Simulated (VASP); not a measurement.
# CaBe3 in VASP: single point with PBE

Aim: the single point of CaBe3 with PBE.

All numbers are computed with VASP 6.6.1; they aren't measurements. Logs are shortened: lines on timing, memory, paths and dates and some standing lists are left out, and cuts for length are marked.

### Step 1. The cell of the first run

The typed cell holds 8 atoms: a = 5.649 Å, b = 5.649 Å, c = 5.649 Å, α = 109.15°, β = 126.52°, γ = 94.40°.

### Step 2. Single point, PBE

Contents of INCAR:

```
PREC     = Accurate       # precision mode
ENCUT    = 520            # plane-wave cutoff, eV
EDIFF    = 1E-7           # SCF threshold, eV
ISMEAR   = 0              # smearing method
SIGMA    = 0.1            # smearing width, eV
LREAL    = False          # projectors in reciprocal space
LASPH    = True           # aspherical terms in the spheres
NELM     = 100            # most SCF steps
ALGO     = Normal         # electronic algorithm
ISIF     = 2              # what is computed and relaxed
LWAVE    = False          # write WAVECAR
LCHARG   = False          # write CHGCAR
GGA      = PE             # functional
NBANDS   = 26             # bands
```

Contents of KPOINTS:

```
Automatic mesh
0
Gamma
  8 8 8
```

Contents of POSCAR:

```
CaBe3
1.0
   -4.1122338593     -0.5179228273      3.8378781909
    4.1122338593      0.5179228273      3.8378781909
    0.5179228273      4.1122338593     -3.8378781909
Be Ca
6 2
Direct
    0.1249659806      0.3481725289      0.4731385096
    0.6249659806      0.8481725289      0.4731385096
    0.6249659806      0.1518274711      0.7767934517
    0.1249659806      0.6518274711      0.7767934517
    0.3750140638      0.7500000000      0.6250140638
   -0.1249859362      0.2500000000      0.6250140638
    0.8750539750      0.7500000000      0.1250539750
    0.3750539750      0.2500000000      0.1250539750
```

Potentials or basis: VASP PAW PBE potentials, release 64 (Be, Ca_sv).

Launch:

```bash
$ cat potpaw_PBE.64/Be/POTCAR potpaw_PBE.64/Ca_sv/POTCAR > POTCAR
$ mpirun -np 1 vasp_std > vasp.out
```

OUTCAR:

```text
PREC = Accurate
   ENCUT = 520
   EDIFF = 1E-7
   ISMEAR = 0
   LREAL = False
   LASPH = True
   NELM = 100
   ISIF = 2
   GGA = PE

 ion  position               nearest neighbor table
   1  0.125  0.348  0.473-   4 1.99   6 2.16   5 2.16
   2  0.625  0.848  0.473-   3 1.99   5 2.16   6 2.16
   3  0.625  0.152  0.777-   2 1.99   5 2.16   6 2.16
   4  0.125  0.652  0.777-   1 1.99   6 2.16   5 2.16
   5  0.375  0.750  0.625-   2 2.16   3 2.16   4 2.16   1 2.16   7 2.54   7 2.54
   6  0.875  0.250  0.625-   1 2.16   4 2.16   3 2.16   2 2.16   8 2.54   8 2.54
   7  0.875  0.750  0.125-   5 2.54   5 2.54
   8  0.375  0.250  0.125-   6 2.54   6 2.54

  LATTYP: Found a body centered orthorhombic cell.
 ALAT       =     5.0831234088
 B/A-ratio  =     1.2881903223
 C/A-ratio  =     1.5100472218

  Lattice vectors:

 A1 = (   0.5179228273,   4.1122338593,   3.8378781909)
 A2 = (  -0.5179228273,  -4.1122338593,   3.8378781909)
 A3 = (   4.1122338593,   0.5179228273,  -3.8378781909)

Analysis of symmetry for initial positions (statically):
=====================================================================
 Subroutine PRICEL returns following result:

  LATTYP: Found a base centered orthorhombic cell.
 ALAT       =     5.0831234088
 B/A-ratio  =     1.2881903223
 C/A-ratio  =     0.7550236109

  Lattice vectors:

 A1 = (  -0.5179228273,  -4.1122338593,   0.0000000000)
 A2 = (   4.1122338593,   0.5179228273,   0.0000000000)
 A3 = (   0.0000000000,   0.0000000000,   3.8378781909)

   2 primitive cells build up your supercell.

 Routine SETGRP: Setting up the symmetry group for a
 body centered orthorhombic supercell.

 Subroutine GETGRP returns: Found  4 space group operations
 (whereof  4 operations were pure point group operations)
 out of a pool of  8 trial point group operations.

The static configuration has the point symmetry C_2v.

Analysis of symmetry for dynamics (positions and initial velocities):
=====================================================================
 Subroutine PRICEL returns following result:

  LATTYP: Found a base centered orthorhombic cell.
 ALAT       =     5.0831234088
 B/A-ratio  =     1.2881903223
 C/A-ratio  =     0.7550236109

  Lattice vectors:

 A1 = (  -0.5179228273,  -4.1122338593,   0.0000000000)
 A2 = (   4.1122338593,   0.5179228273,   0.0000000000)
 A3 = (   0.0000000000,   0.0000000000,   3.8378781909)

   2 primitive cells build up your supercell.

 Routine SETGRP: Setting up the symmetry group for a
 body centered orthorhombic supercell.

 Subroutine GETGRP returns: Found  4 space group operations
 (whereof  4 operations were pure point group operations)
 out of a pool of  8 trial point group operations.

The dynamic configuration has the point symmetry C_2v.

 Subroutine INISYM returns: Found  4 space group operations
 (whereof  4 operations are pure point group operations),
 and found     2 'primitive' translations

----------------------------------------------------------------------------------------

                                     Primitive cell

  volume of cell :      63.8708

  direct lattice vectors                    reciprocal lattice vectors
    -0.517922827 -4.112233859  0.000000000     0.031121012 -0.247096424  0.000000000
     4.112233859  0.517922827  0.000000000     0.247096424 -0.031121012  0.000000000
     0.000000000  0.000000000  3.837878191     0.000000000  0.000000000  0.260560641

  length of vectors
     4.144720904  4.144720904  3.837878191     0.249048510  0.249048510  0.260560641

  position of ions in fractional coordinates (direct lattice)
     0.526861490  0.223206548  1.000000000
     0.223206548  0.526861490  0.000000000
     0.374985936  0.374985936  0.500000000
     0.874946025  0.874946025  0.500000000

  ion indices of the primitive-cell ions
   primitive index   ion index
                 1           1
                 2           4
                 3           6
                 4           8

----------------------------------------------------------------------------------------

 KPOINTS: Automatic mesh

Automatic generation of k-mesh.
 Grid dimensions read from file:
 generate k-points for:    8    8    8

 Generating k-lattice:

  Cartesian coordinates                     Fractional coordinates (reciprocal lattice)
    -0.017388590  0.017388590  0.016285040     0.125000000  0.000000000  0.000000000
     0.013498463  0.013498463  0.016285040    -0.000000000  0.125000000  0.000000000
    -0.003890126  0.030887053  0.000000000     0.000000000  0.000000000  0.125000000

  Length of vectors
     0.029494553  0.025092221  0.031131064

  Shift w.r.t. Gamma in fractional coordinates (k-lattice)
     0.000000000  0.000000000  0.000000000

 Subroutine IBZKPT returns following result:
 ===========================================

 Found     95 irreducible k-points:

 Following reciprocal coordinates:
            Coordinates               Weight
  0.000000  0.000000  0.000000      1.000000
  0.125000  0.000000 -0.000000      4.000000
  0.250000  0.000000 -0.000000      4.000000
  0.375000  0.000000 -0.000000      4.000000
  0.500000  0.000000 -0.000000      2.000000
  0.000000  0.125000 -0.000000      4.000000
[... 16 lines left out ...]
  0.125000  0.375000  0.000000      8.000000
  0.250000  0.375000 -0.000000      8.000000
 [... further k-points ...]
   k-points           NKPTS =     95   k-points in BZ     NKDIM =     95   number of bands    NBANDS=     26
   number of dos      NEDOS =    301   number of ions     NIONS =      8
   total plane-waves  NPLWV =  74088
   dimension x,y,z NGX =    42 NGY =   42 NGZ =   42
   dimension x,y,z NGXF=    84 NGYF=   84 NGZF=   84
   ions per type =               6   2
   NGX,Y,Z   is equivalent  to a cutoff of  12.36, 12.36, 12.36 a.u.
   NGXF,Y,Z  is equivalent  to a cutoff of  24.72, 24.72, 24.72 a.u.
 SYSTEM =  unknown system
   PREC   = accura    normal or accurate (medium, high low for compatibility)
   ISTART =      0    job   : 0-new  1-cont  2-samecut
   ICHARG =      2    charge: 1-file 2-atom 10-const
   ISPIN  =      1    spin polarized calculation?
   LNONCOLLINEAR =      F non collinear calculations
   LSORBIT =      F    spin-orbit coupling
   LASPH  =      T    aspherical Exc in radial PAW
   ENCUT  =  520.0 eV  38.22 Ry    6.18 a.u.  10.50 10.50 10.50*2*pi/ulx,y,z
   NELM   =    100;   NELMIN=  2; NELMDL= -5     # of ELM steps
   EDIFF  = 0.1E-06   stopping-criterion for ELM
   LREAL  =      F    real-space projection
   EDIFFG = 0.1E-05   stopping-criterion for IOM
   NSW    =      0    number of steps for IOM
   IBRION =     -1    ionic relax: 0-MD 1-quasi-New 2-CG
   NFREE  =      0    steps in history (QN), initial steepest desc. (CG)
   ISIF   =      2    stress and relaxation
   ISYM   =      2    0-nonsym 1-usesym 2-fastsym
   POTIM  = 0.5000    time-step for ionic-motion
   TEBEG  =    0.0;   TEEND  =   0.0 temperature during run
   PSTRESS=    0.0 pullay stress
   NELECT =      32.0000    total number of electrons
   NUPDOWN=      -1.0000    fix difference up-down
   EMIN   =  10.00;   EMAX   =-10.00  energy-range for DOS
   EFERMI =   0.00;   METHOD = LEGACY
   ISMEAR =     0;   SIGMA  =   0.10  broadening in eV -4-tet -1-fermi 0-gaus
   EFERMI_NEDOS =   21; number of points for ismear=-14 and -15
   IALGO  =     38    algorithm
   IMIX   =      4    mixing-type and parameters
     AMIX     =   0.40;   BMIX     =  1.00
     AMIX_MAG =   1.60;   BMIX_MAG =  1.00
  volume/ion in A,a.u.               =      15.97       107.76
  Fermi-wavevector in a.u.,A,eV,Ry     =   1.032002  1.950201 14.490595  1.065029
  Thomas-Fermi vector in A             =   2.166178
   LORBIT       =      0    0 simple, 1 ext, 2 COOP (PROOUT), +10 PAW based schemes
   GGA     = PE    functional components
   LHFCALC =     F    Hartree Fock is set to
   AEXX    =    0.0000 exact exchange contribution
   IVDW    =     0    specifies the selected vdW correction
   LEPSILON=     F    determine dielectric tensor
   LRPA    =     F    only Hartree local field effects (RPA)
 non-spin polarized calculation
 Gauss-broadening in eV      SIGMA  =   0.10
  energy-cutoff  :      520.00
  volume of cell :      127.74
 maximum number of plane-waves:      3470
   NGX = 21   NGY = 21   NGZ = 21

 number of electron      31.9999995 magnetization

 Free energy of the ion-electron system (eV)
  ---------------------------------------------------
  ext. energy  EPLUGINS =         0.00000000
  ---------------------------------------------------
  free energy    TOTEN  =       -22.42708099 eV

  energy without entropy =      -22.41199814  energy(sigma->0) =      -22.41953956

 E-fermi :   3.0930     XC(G=0):  -9.1429

 val. band max:        3.0910232058   @ k =   0.5000   0.3750   0.0000
 cond. band min:       3.0944551552   @ k =   0.3750   0.3750   0.1250
 fundamental gap:      0.0034319494
 Fermi energy:         3.0929843351

 k-point     1 :       0.0000    0.0000    0.0000
  band No.  band energies     occupation
      1     -37.4082      2.00000
      2     -37.3970      2.00000
      3     -18.5623      2.00000
      4     -18.5421      2.00000
      5     -18.5055      2.00000
      6     -18.4174      2.00000
[... 18 lines left out ...]
     25       7.5934      0.00000
     26       7.9899      0.00000

 k-point     2 :       0.1250    0.0000   -0.0000
  band No.  band energies     occupation
      1     -37.4078      2.00000
      2     -37.3974      2.00000
      3     -18.5618      2.00000
      4     -18.5431      2.00000
      5     -18.5022      2.00000
      6     -18.4192      2.00000
[... 18 lines left out ...]
     25       7.9984      0.00000
     26       8.1340      0.00000

 k-point     3 :       0.2500    0.0000   -0.0000
  band No.  band energies     occupation
      1     -37.4066      2.00000
      2     -37.3987      2.00000
      3     -18.5601      2.00000
      4     -18.5461      2.00000
      5     -18.4926      2.00000
      6     -18.4292      2.00000
[... 18 lines left out ...]
     25       8.0276      0.00000
     26       8.3415      0.00000

 k-point     4 :       0.3750    0.0000   -0.0000
  band No.  band energies     occupation
      1     -37.4048      2.00000
      2     -37.4005      2.00000
      3     -18.5575      2.00000
      4     -18.5500      2.00000
      5     -18.4783      2.00000
      6     -18.4440      2.00000
[... 18 lines left out ...]
     25       7.9996      0.00000
     26       8.4657      0.00000
[... 496 lines left out ...]
      1     -37.4047      2.00000
      2     -37.4004      2.00000
      3     -18.5566      2.00000
      4     -18.5488      2.00000
      5     -18.4791      2.00000
      6     -18.4448      2.00000
[... 18 lines left out ...]
     25       7.5861      0.00000
     26       8.0689      0.00000

 k-point    23 :       0.1250    0.3750    0.0000
  band No.  band energies     occupation
      1     -37.4035      2.00000
      2     -37.4017      2.00000
      3     -18.5593      2.00000
      4     -18.5479      2.00000
      5     -18.4641      2.00000
      6     -18.4600      2.00000
[... 18 lines left out ...]
     25       7.6108      0.00000
     26       8.0325      0.00000

 k-point    24 :       0.2500    0.3750   -0.0000
  band No.  band energies     occupation
      1     -37.4032      2.00000
      2     -37.4021      2.00000
      3     -18.5624      2.00000
      4     -18.5488      2.00000
      5     -18.4828      2.00000
      6     -18.4408      2.00000
[... 18 lines left out ...]
     25       7.6352      0.00000
     26       7.8635      0.00000

 [... further k-points ...]

------------------------ aborting loop because EDIFF is reached ----------------------------------------

  FORCE on cell =-STRESS in cart. coord.  units (eV):
  Direction    XX          YY          ZZ          XY          YZ          ZX
  --------------------------------------------------------------------------------------
  -------------------------------------------------------------------------------------
  Total        0.0490145      0.0490145     -0.0010327      0.0034499      0.0000000      0.0000000
  in kB        0.6147560      0.6147560     -0.0129527      0.0432698      0.0000000      0.0000000
  external PRESSURE =       0.4055197 kB  Pullay stress =       0.0000000 kB

 VOLUME and BASIS-vectors are now :
 -----------------------------------------------------------------------------
  energy-cutoff  :      520.00
  volume of cell :      127.74
      direct lattice vectors                 reciprocal lattice vectors
    -4.112233859 -0.517922827  3.837878191    -0.139108718  0.139108718  0.130280320
     4.112233859  0.517922827  3.837878191     0.107987706  0.107987706  0.130280320
     0.517922827  4.112233859 -3.837878191    -0.031121012  0.247096424  0.000000000

 POSITION                                       TOTAL-FORCE (eV/Angst)
 -----------------------------------------------------------------------------------
      1.16293      2.06126     -0.00000        -0.009523     -0.009324     -0.000000
      1.16293      2.06126      3.83788        -0.009523     -0.009324     -0.000000
     -1.54334      2.94931     -0.00000         0.009324      0.009523      0.000000
      2.56890      3.46723      0.00000         0.009324      0.009523      0.000000
      1.86574      2.76442      1.91894        -0.000799      0.000799     -0.000000
     -2.24649      2.24649      1.91894        -0.000799      0.000799     -0.000000
     -0.44948      0.44948      5.75682         0.000998     -0.000998      0.000000
     -0.44948      0.44948      1.91894         0.000998     -0.000998      0.000000
 -----------------------------------------------------------------------------------
    total drift:                               -0.000005      0.000005     -0.000000

  FREE ENERGIE OF THE ION-ELECTRON SYSTEM (eV)
  ---------------------------------------------------
  free  energy   TOTEN  =       -22.4270809851 eV

  energy  without entropy=      -22.4119981408  energy(sigma->0) =      -22.41953956
```

Wall time 5 min (1 thread of Intel Xeon 6975P-C (Granite Rapids), shared host); peak memory 0.42 GiB.

Results:

| Item | Value |
| --- | --- |
| Free energy | -22.4271 eV |
| Pressure | 0.0 GPa |
| Largest force | 0.013 eV/Å |
| Band gap on the k mesh | zero (bands 16 and 17 overlap by 1.57 eV) |

Forces in eV/Å, atoms in the order of the input:
```
Be  -0.010 -0.009  0.000
Be  -0.010 -0.009  0.000
Be   0.009  0.010  0.000
Be   0.009  0.010  0.000
Be  -0.001  0.001  0.000
Be  -0.001  0.001  0.000
Ca   0.001 -0.001  0.000
Ca   0.001 -0.001  0.000
```

Levels at points of the mesh, in eV from the Fermi level:
```tsv
k point	band 12	band 13	band 14	band 15	band 16	band 17	band 18	band 19	band 20	band 21
(0.00, 0.00, 0.00)	-2.28	-1.37	-1.20	-0.62	-0.26	0.17	0.84	1.06	1.58	1.67
(0.50, 0.00, 0.00)	-2.13	-2.13	-2.13	-1.80	-1.80	0.98	0.98	1.07	1.07	3.78
(0.00, 0.50, 0.00)	-2.17	-1.72	-1.72	-0.91	-0.91	1.09	1.09	1.73	1.73	2.79
(0.50, 0.50, 0.00)	-3.25	-1.85	-1.64	-0.60	-0.06	0.11	0.53	0.87	1.44	4.35
(0.50, 0.50, 0.50)	-3.41	-1.84	-0.28	0.33	0.80	1.36	1.54	1.82	2.18	2.23
```
